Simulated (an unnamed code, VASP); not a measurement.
**AlGaN2: VASP beside the unnamed code**

One calculation is typed for both programs; each brings its own data sets. How far apart do they land? The cell is taken from a series of runs on this material, whose earlier steps may have relaxed, scaled, displaced or heated it; both programs get it as it stands.

Main program and level: unnamed code; plane waves, with VASP 6.6.1 beside it; LDA.

### Step 1. The starting structure

The structure is trigonal, space group P3m1 (No. 156). Conventional cell: a = 3.145 Å, b = 3.145 Å, c = 5.097 Å, α = 90.00°, β = 90.00°, γ = 120.00°. Al has 4 N at 1.89 to 1.90 Å nearest. Ga has 4 N at 1.93 to 1.96 Å nearest. Nearest to N lie 3 Al at 1.90 Å and 1 Ga at 1.96 Å. N has 1 Al at 1.89 Å and 3 Ga at 1.93 Å nearest. Farther neighbours and most contacts between anions are not listed.

### Step 2. The unnamed code: dielectric response, LDA

The unnamed code runs on its default PAW (the set named soft_2) files.

The response to a field tests empty states and converges slowly with the mesh.

Contents of input.yaml:

```yaml
crystal:
  lattice:
    - [3.1452826441, 0.0, 0.0]
    - [-1.572641322, 2.7238946718, 0.0]
    - [0.0, 0.0, 5.09689373]
  atoms:
    - { symbol: Al, position: [0.0, 0.0, 0.99926377] }
    - { symbol: Ga, position: [0.6666666667, 0.3333333333, 0.49717421] }
    - { symbol: "N", position: [0.6666666667, 0.3333333333, 0.11180364] }
    - { symbol: "N", position: [0.0, 0.0, 0.62815839] }
kpoints:
  mp_grid: { grid: [6, 6, 4] }
hamiltonian:
  xc: lda
scf:
  occupations: { method: fixed }
dielectric: {}
```

Command:

```
> dft run input.yaml --threads 1 --pin off --max-ram 1382MiB --backend cpu --events-out ev --progress --plain --runs-dir out
```

Numbers of over 12 decimals in the logs are rounded to 6 here.

Output:

```text
Engine: dft, aarch64-unknown-linux-gnu
Pseudopotentials: kind: paw
Pseudopotential: Al, paw, valence charge 3, recommended cutoff 420 eV (normal), Al.paw
Pseudopotential: Ga, paw, valence charge 13, recommended cutoff 420 eV (normal), Ga.paw
Pseudopotential: N, paw, valence charge 5, recommended cutoff 420 eV (normal), N.paw
Functional definition: SPW92
  exchange = slater_x
  correlation = pw_c
Crystal: 4 atoms, lattice volume = 43.667 Å³
Basis set: ecut = 420 eV, 845 PW (Γ), exchange–correlation on 48×48×72 points (8 copies of the dense FFT grid, shifted against one another)
Bands: 17, of which v1, the nominal top of the filled ones, is band 13 counted from 1 (12 counted from 0)
Symmetry: 6 space group operations
k-points: 47 of 144 (irreducible under 2 space group operations, time reversal used)
Non-local potential: Al, projectors of the file, l = 0: 2, l = 1: 2, l = 2: 1
Non-local potential: Ga, projectors of the file, l = 0: 2, l = 1: 2, l = 2: 3, l = 3: 1
Non-local potential: N, projectors of the file, l = 0: 2, l = 1: 2, l = 2: 1
PAW form: soft (Blöchl's): semilocal exchange-correlation on the pseudo side does not see the compensation charge
PAW frozen core: Al, regenerated for the run's functional, and the local potential with it (the file was generated under x = pbe(κ = 0.804, μ = 0.219515), c = pbe(β = 0.066725))
PAW frozen core: Ga, regenerated for the run's functional, and the local potential with it (the file was generated under x = pbe(κ = 0.804, μ = 0.219515), c = pbe(β = 0.066725))
PAW frozen core: N, regenerated for the run's functional, and the local potential with it (the file was generated under x = pbe(κ = 0.804, μ = 0.219515), c = pbe(β = 0.066725))
PAW one-centre angular grid: Al, 110 points (default); XC on 64 Gauss nodes
PAW one-centre angular grid: Ga, 590 points (default); XC on 64 Gauss nodes
PAW one-centre angular grid: N, 110 points (default); XC on 64 Gauss nodes
Initial density: superposition of atomic densities (neutral atoms: chi_scale 0, normalization atom), corrected by the library's trained network
Initial wavefunctions: pseudopotential atomic-orbital guess
Functional: x = slater, c = lda
SCF iter   1: F=—  HF=-4971.920106 eV  |F-HF|=—  |Δ(HF+E_count)|=         —  Δρ=1.17e-2  dr2=6.35e-2  ethr=1.77e-3  ⟨swp⟩=4.6  Hψ=3467  notcnv=0  defer=66
preconditioner: auto → none  [insulator: Δε(μ)=2.816 eV  Ē_g=15.519 eV  n_scr=10 (ndim 8)  ℏωp=28.7 eV  f_vac=0.000  ε∞_Penn≈4.4]
SCF iter   2: F=—  HF=-4971.904575 eV  |F-HF|=—  |Δ(HF+E_count)|=   1.55e-2  Δρ=6.18e-3  dr2=1.16e-2  ethr=2.44e-4  ⟨swp⟩=2.3  Hψ=1616  notcnv=0  defer=93
SCF iter   3: F=—  HF=-4971.901064 eV  |F-HF|=—  |Δ(HF+E_count)|=   3.51e-3  Δρ=1.64e-3  dr2=5.56e-4  ethr=4.46e-5  ⟨swp⟩=2.0  Hψ=1182  notcnv=0  defer=94
SCF iter   4: F=—  HF=-4971.900877 eV  |F-HF|=—  |Δ(HF+E_count)|=   1.86e-4  Δρ=6.86e-4  dr2=1.55e-4  ethr=2.14e-6  ⟨swp⟩=2.4  Hψ=1308  notcnv=0  defer=94
SCF iter   5: F=—  HF=-4971.900833 eV  |F-HF|=—  |Δ(HF+E_count)|=   4.38e-5  Δρ=1.67e-4  dr2=9.70e-6  ethr=5.95e-7  ⟨swp⟩=3.0  Hψ=1415  notcnv=0  defer=37
SCF iter   6: F=—  HF=-4971.900834 eV  |F-HF|=—  |Δ(HF+E_count)|=   6.71e-7  Δρ=3.12e-5  dr2=3.15e-7  ethr=3.73e-8  ⟨swp⟩=2.2  Hψ=1154  notcnv=0
SCF iter   7: F=—  HF=-4971.900831 eV  |F-HF|=—  |Δ(HF+E_count)|=   3.41e-6  Δρ=1.04e-5  dr2=2.66e-8  ethr=1.21e-9  ⟨swp⟩=2.0  Hψ=1374  notcnv=0
SCF iter   8: F=—  HF=-4971.900831 eV  |F-HF|=—  |Δ(HF+E_count)|=   2.95e-9  Δρ=3.52e-6  dr2=3.62e-9  ethr=1.02e-10  ⟨swp⟩=2.1  Hψ=1098  notcnv=0
SCF iter   9: F=-4971.900831 eV  HF=-4971.900831 eV  |F-HF|=1.82e-11  |Δ(HF+E_count)|=  5.45e-10  Δρ=4.19e-7  dr2=5.46e-11  ethr=1.00e-12  ⟨swp⟩=3.0  Hψ=2977  notcnv=0
SCF 1 converged in 9 iterations: F = -4971.900831 eV  dr2 = 5.46e-11
  greatest PAW one-centre occupation: 0.996 electrons in one spin orbital (limit 2), on the Ga atom at site 1 (counted from 0), in its partial waves of l = 2
DFPT response loops at Γ: preconditioner auto → Resta (q_TF=auto, 2.502 Å⁻¹)  ε∞=4.6 (no band partly filled); β = 1.00, the filter's whole step (`scf.mixing.beta` (0.50) is not read by the response loops at its default; to damp them type it under 1.00, their step now; it binds the ground state too); Broyden in place of MSR1
── the response to a field inside a basis, on 10×10×6 k-points: an SCF that follows is theirs, and a resumed run solves both again ──
Bands: 14, of which v1, the nominal top of the filled ones, is band 13 counted from 1 (12 counted from 0)
k-points: 165 of 600 (irreducible under 2 space group operations, time reversal used)
Initial density: handed on by an earlier stage of this run
Initial wavefunctions: pseudopotential atomic-orbital guess (no wavefunctions were taken with the density)
Eigensolver: Dense (165 Hₖ)
SCF iter   1: F=—  HF=-4971.909615 eV  |F-HF|=—  |Δ(HF+E_count)|=         —  Δρ=5.97e-4  dr2=2.63e-5  ethr=1.00e-1
preconditioner: auto → none  [insulator: Δε(μ)=3.258 eV  Ē_g=13.680 eV  n_scr=10 (ndim 8)  ℏωp=28.7 eV  f_vac=0.000  ε∞_Penn≈5.4]
SCF iter   2: F=—  HF=-4971.909615 eV  |F-HF|=—  |Δ(HF+E_count)|=   1.70e-7  Δρ=3.02e-4  dr2=8.22e-6  ethr=1.01e-7
SCF iter   3: F=—  HF=-4971.909619 eV  |F-HF|=—  |Δ(HF+E_count)|=   3.73e-6  Δρ=1.48e-4  dr2=1.07e-5  ethr=3.16e-8
SCF iter   4: F=—  HF=-4971.909616 eV  |F-HF|=—  |Δ(HF+E_count)|=   2.87e-6  Δρ=1.91e-5  dr2=1.01e-7  ethr=3.16e-8
SCF iter   5: F=-4971.909616 eV  HF=-4971.909616 eV  |F-HF|=6.11e-10  |Δ(HF+E_count)|=   1.53e-8  Δρ=8.50e-6  dr2=8.89e-9  ethr=3.89e-10
SCF 1 converged in 5 iterations: F = -4971.909616 eV  dr2 = 8.89e-9
  greatest PAW one-centre occupation: 0.995 electrons in one spin orbital (limit 2), on the Ga atom at site 1 (counted from 0), in its partial waves of l = 2
DFPT response loops at Γ: preconditioner auto → Resta (q_TF=auto, 2.502 Å⁻¹)  ε∞=4.3 (no band partly filled); β = 1.00, the filter's whole step (`scf.mixing.beta` (0.50) is not read by the response loops at its default; to damp them type it under 1.00, their step now; it binds the ground state too); Broyden in place of MSR1
SCF converged after 9 iterations
Free energy (F): -4971.900831 eV
Harris-Foulkes:  -4971.900831 eV  (|F-HF|=1.82e-11)
Internal energy: -4971.900831 eV  (E = F + TS)
E sigma→0 (E₀):  -4971.900831 eV
Fermi energy:    8.207758 eV
--- Per-component energies (eV) ---
  E_band       = -6.863564
  E_kinetic    = 405.462135
  E_local      = -2562.337713  (includes V_loc(G=0)·N_el)
  E_nonlocal   = 535.048189
  E_hartree    = 1161.151334
  E_xc         = -228.282700
  E_vxc        = -241.617413  (∫ρ·V_xc dr)
  E_paw        = -2597.069901  (= ΣΔE_a)
  E_vpaw       = -465.721232  (= ΣTr[D̂ρ^β])
  E_aug_tail   = 0.000123  (compensation charges beyond the density's cutoff)
  E_ewald      = -1687.816583
  E_core_change = 1.944285  (= ΣΔE_core)
  E_smearing   = -0.000000  (= −TS)
  E_closure    = -0.000000  (closes the sum)
  Σ components = -4971.900831   (vs F -4971.900831, Δ=0.00e0)
--- Band table (eV; the first three rows and the last of 47) ---
  k-point 0: bands = [... 9 lower, 7.1076, 8.0879, 8.2078, 8.2078, 11.0977, 13.6724, 17.7790, 18.5833]
  k-point 1: bands = [... 9 lower, 7.1966, 7.1966, 8.1121, 8.1121, 12.0994, 13.8018, 17.4154, 18.5563]
  k-point 2: bands = [... 9 lower, 7.3101, 7.3101, 7.9920, 7.9920, 13.0653, 13.8318, 17.0195, 17.7055]
  k-point 46: bands = [... 9 lower, 4.7106, 5.5152, 6.0998, 6.9186, 13.6003, 14.8868, 15.9052, 16.6209]
--- Dielectric response (ions clamped): 3 representative field directions + reference, inside a basis on a mesh of 600 k-points (Σ response iterations 18) ---
  ε∞ (high-frequency dielectric tensor):
        5.052482    -0.000000     0.000000
        0.000000     5.052482    -0.000000
        0.000000    -0.000000     5.217815
  Born effective charges Z* (e; rows j = field, columns β = displacement):
    site 0:
         2.51235   -0.00000    0.00000
        -0.00000    2.51235   -0.00000
         0.00000   -0.00000    2.83411
    site 1:
         2.60562    0.00000    0.00000
        -0.00000    2.60562   -0.00000
         0.00000   -0.00000    2.57036
    site 2:
        -2.47195   -0.00000   -0.00000
        -0.00000   -2.47195    0.00000
        -0.00000    0.00000   -2.72010
    site 3:
        -2.64602    0.00000   -0.00000
         0.00000   -2.64602    0.00000
        -0.00000    0.00000   -2.68437
  Z* charge neutrality: 3.068e-3 e pre-enforcement
  solved inside a basis spanned on kpoints, on 10×10×6 k-points, its susceptibility summed on 12×12×8: ε∞ is read to err by 1.7e-2, Z* by 1.5e-2 e (field_mesh: kpoints solves on kpoints); Z* is corrected for what the basis lacks
```

It took 93 s on 1 thread of Arm Neoverse V1, shared host; peak memory 0.82 GiB.

Reading the cycles: dr2 is the Hartree energy of the density residual (eV), the measure of convergence; HF is the Harris–Foulkes estimate of the energy, which meets the free energy F at convergence.

[end of part 1 of 2]

[Lines on the potential files, build, host, timing and source positions are cut from VASP's logs without a mark.]

[Logs are printed without paths, hosts, clocks, repeated set-up lines and the standing remarks that a program may print on its own settings, such as how far it seeks lower states.]

[Hosts, paths, dates, database ids (printed as entryN), source tags and the programs' standing remarks are cut or masked in the printed files.]

[VASP runs that did not converge can be left out without a line of their own.]
